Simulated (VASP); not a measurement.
# CrIr (P-6m2) in VASP: single point with BLYP

Aim: the single point of CrIr with BLYP.

Program: VASP 6.6.1. These are calculated values, not measurements. Logs are shortened: lines on timing, memory, paths and dates and some standing lists are left out, and cuts for length are marked.

## (1) The cell of the first run

Symmetry: P-6m2, No. 187, hexagonal system. The conventional cell has a = 2.668 Å, b = 2.668 Å, c = 4.200 Å, α = 90.00°, β = 90.00°, γ = 120.00°. Within 3.4 Å of Cr (site symmetry -6m2) lie 6 Ir at 2.60 Å and 6 Cr at 2.67 Å. Ir (site symmetry -6m2) has 6 Cr at 2.60 Å and 6 Ir at 2.67 Å within 3.4 Å.

## (2) Single point, BLYP, collinear spin, ferromagnetic start

INCAR

```
PREC     = Accurate       # precision mode
ENCUT    = 700            # plane-wave cutoff, eV
EDIFF    = 1E-6           # SCF threshold, eV
ISMEAR   = -1             # smearing method
SIGMA    = 0.1            # smearing width, eV
LREAL    = F              # projectors in reciprocal space
LASPH    = T              # aspherical terms in the spheres
NELM     = 200            # most SCF steps
ALGO     = Normal         # electronic algorithm
ISIF     = 2              # what is computed and relaxed
LWAVE    = F              # write WAVECAR
LCHARG   = F              # write CHGCAR
ISPIN    = 2              # spin polarisation
MAGMOM   = 3.9 0          # initial moments
LORBIT   = 11             # projections on sites
LMAXMIX  = 4              # l up to which the mixer works
GGA      = B5             # functional
ALDAX    = 1.0          
AGGAX    = 1.0          
AGGAC    = 1.0          
ALDAC    = 0.0          
NBANDS   = 26             # bands
GGA_COMPAT= F
```

KPOINTS

```
regular mesh
0
Gamma
  14 14 8
```

POSCAR

```
CrIr
1.0
    2.6675330000      0.0000000000      0.0000000000
   -1.3337670000      2.3101510000      0.0000000000
    0.0000000000      0.0000000000      4.1997430000
Cr Ir
1 1
Direct
    0.6666666667      0.3333333333      0.0000000000
    0.3333333333      0.6666666667      0.5000000000
```

Potentials or basis: VASP PAW PBE potentials, release 64 (Cr_sv, Ir_sv_GW).

The run is started by

```sh
$ cat potpaw_PBE.64/Cr_sv/POTCAR potpaw_PBE.64/Ir_sv_GW/POTCAR > POTCAR
$ mpirun -np 1 vasp_std > vasp.out
```

OUTCAR:

```text
PREC = Accurate
   ENCUT = 700
   EDIFF = 1E-6
   ISMEAR = -1
   LREAL = F
   LASPH = T
   NELM = 200
   ISIF = 2
   ISPIN = 2
   LORBIT = 11
   GGA = B5

 ion  position               nearest neighbor table
   1  0.667  0.333  0.000-   2 2.60   2 2.60   2 2.60   2 2.60   2 2.60   2 2.60
   2  0.333  0.667  0.500-   1 2.60   1 2.60   1 2.60   1 2.60   1 2.60   1 2.60

  LATTYP: Found a hexagonal cell.
 ALAT       =     2.6675330000
 C/A-ratio  =     1.5743921444

  Lattice vectors:

 A1 = (   2.6675330000,   0.0000000000,   0.0000000000)
 A2 = (  -1.3337670000,   2.3101510000,   0.0000000000)
 A3 = (   0.0000000000,   0.0000000000,   4.1997430000)

Analysis of symmetry for initial positions (statically):
=====================================================================
 Subroutine PRICEL returns:
 Original cell was already a primitive cell.

 Routine SETGRP: Setting up the symmetry group for a
 hexagonal supercell.

 Subroutine GETGRP returns: Found 12 space group operations
 (whereof 12 operations were pure point group operations)
 out of a pool of 24 trial point group operations.

The static configuration has the point symmetry D_3h.

Analysis of symmetry for dynamics (positions and initial velocities):
=====================================================================
 Subroutine PRICEL returns:
 Original cell was already a primitive cell.

 Routine SETGRP: Setting up the symmetry group for a
 hexagonal supercell.

 Subroutine GETGRP returns: Found 12 space group operations
 (whereof 12 operations were pure point group operations)
 out of a pool of 24 trial point group operations.

The dynamic configuration has the point symmetry D_3h.

Analysis of structural, dynamic, and magnetic symmetry:
=====================================================================
 Subroutine PRICEL returns:
 Original cell was already a primitive cell.

 Routine SETGRP: Setting up the symmetry group for a
 hexagonal supercell.

 Subroutine GETGRP returns: Found 12 space group operations
 (whereof 12 operations were pure point group operations)
 out of a pool of 24 trial point group operations.

The overall configuration has the point symmetry D_3h.

 Subroutine INISYM returns: Found 12 space group operations
 (whereof 12 operations are pure point group operations),
 and found     1 'primitive' translations

----------------------------------------------------------------------------------------

                                     Primitive cell

  volume of cell :      25.8805

  direct lattice vectors                    reciprocal lattice vectors
     2.667533000  0.000000000  0.000000000     0.374878211  0.216436150  0.000000000
    -1.333767000  2.310151000  0.000000000     0.000000000  0.432872137  0.000000000
     0.000000000  0.000000000  4.199743000     0.000000000  0.000000000  0.238109808

  length of vectors
     2.667533000  2.667532953  4.199743000     0.432872129  0.432872137  0.238109808

  position of ions in fractional coordinates (direct lattice)
     0.666666667  0.333333333  0.000000000
     0.333333333  0.666666667  0.500000000

  ion indices of the primitive-cell ions
   primitive index   ion index
                 1           1
                 2           2

----------------------------------------------------------------------------------------

 KPOINTS: regular mesh

Automatic generation of k-mesh.
 Grid dimensions read from file:
 generate k-points for:   14   14    8

 Generating k-lattice:

  Cartesian coordinates                     Fractional coordinates (reciprocal lattice)
     0.026777015  0.015459725  0.000000000     0.071428571 -0.000000000  0.000000000
     0.000000000  0.030919438  0.000000000     0.000000000  0.071428571  0.000000000
     0.000000000  0.000000000  0.029763726     0.000000000  0.000000000  0.125000000

  Length of vectors
     0.030919438  0.030919438  0.029763726

  Shift w.r.t. Gamma in fractional coordinates (k-lattice)
     0.000000000  0.000000000  0.000000000

 Subroutine IBZKPT returns following result:
 ===========================================

 Found    120 irreducible k-points:

 Following reciprocal coordinates:
            Coordinates               Weight
  0.000000  0.000000  0.000000      1.000000
  0.071429  0.000000  0.000000      6.000000
  0.142857  0.000000  0.000000      6.000000
  0.214286  0.000000  0.000000      6.000000
  0.285714  0.000000  0.000000      6.000000
  0.357143  0.000000  0.000000      6.000000
[... 16 lines left out ...]
  0.285714  0.285714  0.000000      6.000000
  0.357143  0.285714  0.000000      6.000000
 [... further k-points ...]
   k-points           NKPTS =    120   k-points in BZ     NKDIM =    120   number of bands    NBANDS=     26
   number of dos      NEDOS =    301   number of ions     NIONS =      2
   total plane-waves  NPLWV =  20736
   dimension x,y,z NGX =    24 NGY =   24 NGZ =   36
   dimension x,y,z NGXF=    48 NGYF=   48 NGZF=   72
   ions per type =               1   1
   NGX,Y,Z   is equivalent  to a cutoff of  14.96, 14.96, 14.25 a.u.
   NGXF,Y,Z  is equivalent  to a cutoff of  29.91, 29.91, 28.50 a.u.
 SYSTEM =  unknown system
   PREC   = accura    normal or accurate (medium, high low for compatibility)
   ISTART =      0    job   : 0-new  1-cont  2-samecut
   ICHARG =      2    charge: 1-file 2-atom 10-const
   ISPIN  =      2    spin polarized calculation?
   LNONCOLLINEAR =      F non collinear calculations
   LSORBIT =      F    spin-orbit coupling
   LASPH  =      T    aspherical Exc in radial PAW
   ENCUT  =  700.0 eV  51.45 Ry    7.17 a.u.   5.75  5.75  9.06*2*pi/ulx,y,z
   NELM   =    200;   NELMIN=  2; NELMDL= -5     # of ELM steps
   EDIFF  = 0.1E-05   stopping-criterion for ELM
   LREAL  =      F    real-space projection
[... 7 lines left out ...]
   TEBEG  =    0.0;   TEEND  =   0.0 temperature during run
   PSTRESS=    0.0 pullay stress
   NELECT =      31.0000    total number of electrons
   NUPDOWN=      -1.0000    fix difference up-down
   EMIN   =  10.00;   EMAX   =-10.00  energy-range for DOS
   EFERMI =   0.00;   METHOD = LEGACY
   ISMEAR =    -1;   SIGMA  =   0.10  broadening in eV -4-tet -1-fermi 0-gaus
   EFERMI_NEDOS =   21; number of points for ismear=-14 and -15
   IALGO  =     38    algorithm
   IMIX   =      4    mixing-type and parameters
     AMIX     =   0.40;   BMIX     =  1.00
     AMIX_MAG =   1.60;   BMIX_MAG =  1.00
  volume/ion in A,a.u.               =      12.94        87.33
  Fermi-wavevector in a.u.,A,eV,Ry     =   1.738619  3.285514 41.127639  3.022796
  Thomas-Fermi vector in A             =   2.811617
   LORBIT       =     11    0 simple, 1 ext, 2 COOP (PROOUT), +10 PAW based schemes
   GGA     = B5    functional components
   LHFCALC =     F    Hartree Fock is set to
   AEXX    =    0.0000 exact exchange contribution
   IVDW    =     0    specifies the selected vdW correction
   LEPSILON=     F    determine dielectric tensor
   LRPA    =     F    only Hartree local field effects (RPA)
 spin polarized calculation
  energy-cutoff  :      700.00
  volume of cell :       25.88
 maximum number of plane-waves:      1108
 NGX is ok and might be reduce to    24
   NGX = 11   NGY = 11   NGZ = 19

 number of electron      31.0000014 magnetization      -0.2163021

 number of electron      31.0000015 magnetization       0.0001735

 Free energy of the ion-electron system (eV)
  ---------------------------------------------------
  ext. energy  EPLUGINS =         0.00000000
  ---------------------------------------------------
  free energy    TOTEN  =       -16.68989777 eV

  energy without entropy =      -16.62306081  energy(sigma->0) =      -16.65647929

 E-fermi :  13.6848     XC(G=0): -13.4678

 val. band max:       13.6782067331   @ k =   0.1429   0.1429   0.1250
 cond. band min:      13.6865487490   @ k =   0.2143   0.0000   0.1250
 fundamental gap:      0.0083420159
 Fermi energy:        13.6847915270

 spin component 1

 k-point     1 :       0.0000    0.0000    0.0000
  band No.  band energies     occupation
      1     -78.5828      1.00000
      2     -57.6446      1.00000
      3     -35.6630      1.00000
      4     -35.3434      1.00000
      5     -35.3434      1.00000
      6     -29.2413      1.00000
[... 18 lines left out ...]
     25      35.9190      0.00000
     26      35.9190      0.00000
[... 644 lines left out ...]
      4     -35.7998      1.00000
      5     -35.5238      1.00000
      6     -29.2184      1.00000
[... 18 lines left out ...]
     25      29.8835      0.00000
     26      30.1311      0.00000

 [... further k-points ...]

 spin component 2

 k-point     1 :       0.0000    0.0000    0.0000
  band No.  band energies     occupation
      1     -78.5829      1.00000
      2     -57.6442      1.00000
      3     -35.6631      1.00000
      4     -35.3435      1.00000
      5     -35.3435      1.00000
      6     -29.2408      1.00000
[... 18 lines left out ...]
     25      35.9189      0.00000
     26      35.9189      0.00000
[... 644 lines left out ...]
      4     -35.7999      1.00000
      5     -35.5239      1.00000
      6     -29.2180      1.00000
[... 18 lines left out ...]
     25      29.8846      0.00000
     26      30.1615      0.00000

 [... further k-points ...]

------------------------ aborting loop because EDIFF is reached ----------------------------------------

  FORCE on cell =-STRESS in cart. coord.  units (eV):
  Direction    XX          YY          ZZ          XY          YZ          ZX
  --------------------------------------------------------------------------------------
  -------------------------------------------------------------------------------------
  Total        3.2616545      3.2616535      2.7855682     -0.0000007      0.0000000     -0.0000000
  in kB      201.9182862    201.9182261    172.4453534     -0.0000437      0.0000000     -0.0000000
  external PRESSURE =     192.0939552 kB  Pullay stress =       0.0000000 kB

 VOLUME and BASIS-vectors are now :
 -----------------------------------------------------------------------------
  energy-cutoff  :      700.00
  volume of cell :       25.88
      direct lattice vectors                 reciprocal lattice vectors
     2.667533000  0.000000000  0.000000000     0.374878211  0.216436150  0.000000000
    -1.333767000  2.310151000  0.000000000     0.000000000  0.432872137  0.000000000
     0.000000000  0.000000000  4.199743000     0.000000000  0.000000000  0.238109808

 POSITION                                       TOTAL-FORCE (eV/Angst)
 -----------------------------------------------------------------------------------
      1.33377      0.77005      0.00000         0.000000      0.000000      0.000000
     -0.00000      1.54010      2.09987        -0.000000      0.000000      0.000000
 -----------------------------------------------------------------------------------
    total drift:                               -0.000002      0.000002      0.000000

  FREE ENERGIE OF THE ION-ELECTRON SYSTEM (eV)
  ---------------------------------------------------
  free  energy   TOTEN  =       -16.6898977670 eV

  energy  without entropy=      -16.6230608096  energy(sigma->0) =      -16.65647929

 total charge

# of ion       s       p       d       f       tot
--------------------------------------------------
    1        2.171   6.005   3.622   0.000  11.798
    2        4.513   6.125   6.378   0.023  17.040
--------------------------------------------------
tot          6.685  12.130  10.000   0.023  28.838

 magnetization (x)

# of ion       s       p       d       f       tot
--------------------------------------------------
    1       -0.000   0.000   0.000   0.000   0.000
    2       -0.000  -0.000  -0.000   0.000  -0.000
--------------------------------------------------
tot         -0.000  -0.000   0.000   0.000   0.000
```

Run time: 4.9 min. Hardware: 1 thread of Intel Xeon Platinum 8259CL at 2.50GHz (Skylake/Cascade Lake), shared host; peak memory 0.33 GiB.

Results:

* Free energy: -16.6899 eV
* Pressure: 19.2 GPa
* Net moment: 0.00 μB per cell
* Valence electrons inside the program's atomic spheres: Cr 11.80; Ir 17.04

Stress tensor (GPa, compression positive):
```
20.19  0.00  0.00
 0.00 20.19  0.00
 0.00  0.00 17.24
```

Levels at points of the mesh, in eV from the Fermi level:
Spin up:
```csv
k point,band 12,band 13,band 14,band 15,band 16,band 17,band 18,band 19,band 20,band 21
"(0.00, 0.00, 0.00)",-3.40,-1.33,-1.18,-1.18,-0.33,-0.33,0.71,1.53,1.53,9.08
"(0.50, 0.00, 0.00)",-2.69,-1.99,-1.19,-0.69,1.43,2.07,2.10,3.58,5.44,10.14
"(0.00, 0.00, 0.50)",-3.58,-3.58,-1.61,-1.61,-1.29,0.81,0.81,1.20,1.20,14.31
"(0.50, 0.00, 0.50)",-2.45,-1.66,0.19,0.19,0.66,1.57,2.03,2.94,3.03,8.39
```
Spin down:
```tsv
k point	band 14	band 15	band 16	band 17	band 18	band 19
(0.00, 0.00, 0.00)	-1.18	-1.18	-0.33	-0.33	0.71	1.53
(0.50, 0.00, 0.00)	-1.19	-0.69	1.43	2.07	2.10	3.58
(0.00, 0.00, 0.50)	-1.61	-1.61	-1.29	0.81	0.81	1.20
(0.50, 0.00, 0.50)	0.19	0.19	0.66	1.57	2.03	2.94
```

Caveat: the cell stands under pressure; the moments typed at the start vanished in this run; the PAW data sets were made with another functional, which shifts forces and pressure a little; spin-orbit coupling is left out, which moves the levels of the heavy elements.
